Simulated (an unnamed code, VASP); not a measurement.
# Cross-check of Si25O48 (start site: Si_i (8-fold void)) between VASP and the unnamed code, part 2 of 2

One calculation is typed for both programs; each brings its own data sets. How far apart do they land? The cell is taken from a series of runs on this material, whose earlier steps may have relaxed, scaled, displaced or heated it; both programs get it as it stands.

VASP 6.6.1 and the unnamed code.

So far. Step 2 (VASP: single point, HSE06): The run ends at a pressure of -6.25 GPa, with forces up to 0.068 eV/Å.

**3. The unnamed code: single point, HSE06**

Level of this step: the unnamed code beside VASP: Kohn-Sham DFT, plane waves, HSE06 (unnamed code).

The unnamed code runs on its PAW soft_1 files.

The same cell, functional, mesh and smearing now go to the unnamed code.

input.yaml

```yaml
crystal:
  checkpoint: "../qp4.hrelax.run"
  host: checkpoint
total_charge: 4
basis:
  ecutwfc: 420
  xc_grid: 2
hamiltonian:
  xc: hse06
  pseudopotentials: { kind: paw, paw: { folder: soft_1 } }
kpoints:
  mp_grid: { grid: [1, 1, 1] }
scf:
  occupations: { method: fermi_dirac, width: 0.01 }
  max_iter: 60
output:
  forces: true
  charged_corrections:
    epsilon: [2.49, 2.49, 2.52]
    static_epsilon: [4.64, 4.64, 4.86]
    defect_position: [1.0, 0.173476, 0.083333]
  eigenvalues: true
  eigenstates: { localisation: true }
  populations: true
checkpoint:
  read: "../qp4.hrelax.run"
  write: "../qp4.hyb.run"
  compress: false
  write_wavefunctions: false
  write_every: 100000
```

Launch:

```
$ dft run input.yaml --threads 8 --pin off --max-ram 18841MiB --backend cpu --events-out ev --progress --plain --runs-dir out
```

Numbers of over 12 decimals in the logs are rounded to 6 here.

What it wrote:

```text
crystal.checkpoint: the structure is that of <dir>, a `relax` run, at its step 3: its result, under hse06 at a charge of 4 e; 73 atoms read, 0 with a starting moment; crystal.structure_sha256 for this input is
exact exchange: scf.exx.singularity resolves to wigner_seitz, which cuts the screened interaction at the faces of the exchange supercell's Wigner-Seitz cell, so that each pair interacts once, at the shortest of its separations (the periodic images that this leaves out come, for a point-like exchange hole, to about 0.009 eV on a filled level). The cut falls within the interaction's reach, and what an exchange supercel [...]
Engine: dft, aarch64-unknown-linux-gnu
Pseudopotentials: kind: paw
Pseudopotential: Si, paw, valence charge 4, recommended cutoff 420 eV (normal), soft_1/Si.paw
Pseudopotential: O, paw, valence charge 6, recommended cutoff 420 eV (normal), soft_1/O.paw
Functional definition: HSE06
  parameter a = 0.25
  parameter omega = 0.11/bohr
  exchange = pbe_x - a*pbe_x_sr(omega) + a*exact_x_sr(omega)
  correlation = pbe_c
Crystal: 73 atoms, lattice volume = 908.797 Å³
Basis set: ecut = 420 eV, 17845 PW (Γ), exchange–correlation on 144×144×150 points (8 copies of the dense FFT grid, shifted against one another)
Bands: 265, of which v1, the nominal top of the filled ones, is band 192 counted from 1 (191 counted from 0)
Symmetry: 1 space group operations
Space group: P1 (ITA 1), of the structure as read, at distance tolerance 9.7e-5 Å
k-points: 1
Non-local potential: Si, projectors of the file, l = 0: 2, l = 1: 2, l = 2: 1
Non-local potential: O, projectors of the file, l = 0: 2, l = 1: 2, l = 2: 1
PAW form: soft (Blöchl's): semilocal exchange-correlation on the pseudo side does not see the compensation charge
PAW frozen core: Si, regenerated for the run's functional, and the local potential with it (the file was generated under x = pbe(κ = 0.804, μ = 0.219515), c = pbe(β = 0.066725))
PAW frozen core: O, regenerated for the run's functional, and the local potential with it (the file was generated under x = pbe(κ = 0.804, μ = 0.219515), c = pbe(β = 0.066725))
PAW one-centre angular grid: Si, 110 points (default); XC on 64 Gauss nodes
PAW one-centre angular grid: O, 110 points (default); XC on 96 Gauss nodes
Initial density: read from a saved state, or passed on in memory by an earlier SCF of this step, an earlier step, the calling program or the single point that the run made first
Stability of the state it starts from, as read at its close in the unpolarized treatment: not read, because the functional holds exact exchange (a hybrid, or Hartree-Fock), whose exchange loop this test does not read (fock_operator)
Initial wavefunctions: those read from a saved state, or passed on in memory by an earlier step or the calling program
Functional: x = pbe(κ = 0.804, μ = 0.219515) + 0.25 (exact − pbe) at short range (hse, ω = 0.207870 Å⁻¹), c = pbe(β = 0.066725); HSE06 as pw.x's `hse` composes it (authors' and Libxc's form: `xc: wpbeh`)
Exchange kernel: α = 0.2500, screened, ω = 0.2079 Å⁻¹, Wigner–Seitz truncation, v(0) = 892.1128 eV·Å³, q-mesh 1×1×1, nearest image of the exchange supercell L = 9.84 Å, pair-density grid 45×45×54, without the augmentation charges, whose exchange is taken in its separable form (sized by the pseudopotential files, 60×60×75 at the most), smooth part of the exchange summed in real space on grids 45×48×48 (short range) and 39×42×54 (long range)
Frozen-core exchange: fock
iter 1 solved again at ethr=1.23e-11 eV; its pass at ethr=1.00e-1 eV (dr2=4.72e-8 eV) is discarded
SCF iter   1: F=—  HF=-43238.998819 eV  |F-HF|=—  |Δ(HF+E_count)|=         —  Δρ=5.00e-6  dr2=8.93e-8  ethr=1.23e-11  ⟨swp⟩=20.0  Hψ=1746  notcnv=5
preconditioner: auto → none  [insulator: Δε(μ)=6.016 eV  Ē_g=19.251 eV  σ=0.010 eV  W_gap=1.00  n_scr=212 (ndim 8)  ℏωp=24.1 eV  f_vac=0.135  D(μ)=0.00/eV (n_scr^D=0)]
[...]
atom   3  Si     0.01488782     0.00999640     0.01370587
  atom   4  O     -0.00442919     0.00188980    -0.00089123
  atom   5  O      0.00292618    -0.00891806     0.00134461
  atom   6  O     -0.00451638    -0.00393395    -0.00069493
  atom   7  O     -0.00746234     0.00007900    -0.00294834
  atom   8  O     -0.00226088     0.00001477    -0.00323509
  atom   9  O     -0.00108473     0.00188917     0.00127938
  atom  10  Si     0.00819467    -0.00416495     0.00051885
  atom  11  Si    -0.00587499     0.02104002    -0.02636390
  atom  12  Si     0.00912692     0.00105471     0.00683731
  atom  13  O     -0.00448435     0.00223545    -0.00618083
  atom  14  O      0.00149653    -0.00256053    -0.00418293
  atom  15  O     -0.00004964    -0.01197422     0.00212764
  atom  16  O      0.00513004    -0.00531342    -0.00536119
  atom  17  O     -0.00236158    -0.00306644    -0.00915020
  atom  18  O     -0.01207769    -0.00280235     0.00245055
  atom  19  Si    -0.01200647    -0.00760656     0.01048932
  atom  20  Si    -0.00915399    -0.00278617    -0.00429982
  atom  21  Si    -0.00474419     0.00339159    -0.00370888
  atom  22  O     -0.00246655     0.00052928     0.00193818
  atom  23  O      0.00487031    -0.01022133    -0.00389086
  atom  24  O     -0.00636213    -0.00738630     0.00809024
  atom  25  O      0.00741362    -0.00188566     0.00210722
  atom  26  O      0.00243838    -0.00298436    -0.00437831
[...]
atom  66  Si    -0.00178842    -0.00151988    -0.00507384
  atom  67  O      0.00132173     0.00201414     0.00286826
  atom  68  O      0.00178001    -0.00821249     0.00363463
  atom  69  O     -0.00151140     0.00061636     0.00016226
  atom  70  O     -0.00147545     0.00189934    -0.00275099
  atom  71  O      0.00055547     0.00166705    -0.00154452
  atom  72  O      0.01093328     0.00014441    -0.00870777
  atom  73  Si     0.01194756    -0.01408901    -0.00001005
  max |Σ_I F_I| component: 2.37e-5 eV/Å
--- Charged-cell corrections in eV (Makov–Payne, q = +4.000 e, ε = [2.490, 2.490, 2.520] of the electrons, [4.640, 4.640, 4.860] with the ions) ---
  F (periodic)     = -43238.998819  (uncorrected; the corrections below are reported, never added to it)
  E_corr1          = +13.485493  (monopole, q²α_M/2ε̄L, of the cell on which ε is isotropic)
  F Makov-Payne    = n/a  (the rows are of the electrons' constant alone; dft place-levels tells what screens the charge)
  no potential alignment in this run, which stands beside a crystal: run the host's input off dft write-host-input, and read the two finished runs by dft place-levels (neither reads a slab, a wire or a sheet, whose cell leaves a vacuum)
--- Band table (eV) ---
  k-point 0: bands = [... 188 lower, 1.6526, 1.7200, 1.7667, 1.7776, 7.7932, 9.6025, 9.8336, 9.9440, ... 69 higher]
--- Löwdin populations: 73 sites ---
  site symbol       q [e]
     0     Si      2.1671
     1     Si      2.1688
     2     Si      2.1879
     3      O      6.7500
     4      O      6.7343
     5      O      6.7098
     6      O      6.7030
     7      O      6.7618
     8      O      6.7638
     9     Si      2.1716
    10     Si      2.1688
    11     Si      2.1810
    12      O      6.6959
    13      O      6.7732
    14      O      6.7362
    15      O      6.7706
    16      O      6.7657
    17      O      6.7360
    18     Si      2.1781
    19     Si      2.1827
    20     Si      2.1771
    21      O      6.7735
    22      O      6.7634
    23      O      6.7724
[...]
65     Si      2.1799
    66      O      6.7618
    67      O      6.7706
    68      O      6.7638
    69      O      6.7680
    70      O      6.7735
    71      O      6.7724
    72     Si      2.2683
  spilling = 0.013766 (of n_electrons = 384.000000)
```

Elapsed: 31 s, on 8 threads of Arm Neoverse V2, shared host; peak memory 2.2 GiB.

**4. Differences**

Known differences besides the potentials themselves: exact exchange at q = 0 is treated differently, which shows on coarse meshes; VASP keeps PBE cores, the unnamed code makes them for the functional; the cutoff is 420 eV in the unnamed code and 520 eV in VASP (PREC = Accurate, projectors in real space); VASP takes a coarser grid for exact exchange (PRECFOCK = Fast). Total energies have different zeros and are not compared.

Both answers:

```
              quantity  unnamed  VASP  difference
gap on the k mesh (eV)   6.016  5.987      +0.029
```

Forces on 7 of the 73 atoms, those with the largest forces and the largest differences (eV/Å; atoms numbered as in POSCAR):

```
atom         unnamed x, y, z            VASP x, y, z
 Si1    0.019, 0.019, -0.018    0.048, 0.010, -0.044
Si15   -0.028, -0.008, 0.017   -0.034, -0.039, 0.044
Si19  -0.018, -0.010, -0.014    -0.051, 0.015, 0.005
 O26   -0.004, 0.002, -0.001     0.032, 0.027, 0.043
 O37   -0.012, -0.003, 0.002   0.017, -0.020, -0.055
 O60     0.000, 0.004, 0.000  -0.040, -0.015, -0.044
 O64    0.007, 0.009, -0.004    0.008, -0.025, 0.054
```

The forces differ by 20 meV/Å r.m.s., where the r.m.s. force is 0.007 eV/Å in the unnamed code and 0.021 eV/Å in VASP: the atoms lie near their places of rest in the unnamed code, so a percentage would say little (all taken over all components). A gap on the mesh is an upper bound, since the band edges may lie between its points. The cell carries a charge of +4 e against a uniform background, so its pressure also hangs on how the neutralising background is counted, and in a defect's cell a gap may be the spacing between its levels.

**5. Outcome**

```json
{
 "r.m.s. force difference (single point, HSE06)": "20 meV/Å"
}
```

In words: The r.m.s. force difference is 20 meV/Å (single point, HSE06), beyond the 12 meV/Å picked in this series as the mark of a large difference. What causes the difference of the single point, HSE06 pair stays open here. How closely two codes agree says nothing of how well the functional describes the real material.

[Lines on the potential files, build, host, timing and source positions are cut from VASP's logs without a mark.]

[Logs are printed without paths, hosts, clocks, repeated set-up lines and the standing remarks that a program may print on its own settings, such as how far it seeks lower states.]

[Hosts, paths, dates, database ids (printed as entryN), source tags and the programs' standing remarks are cut or masked in the printed files.]

[VASP runs that did not converge can be left out without a line of their own.]
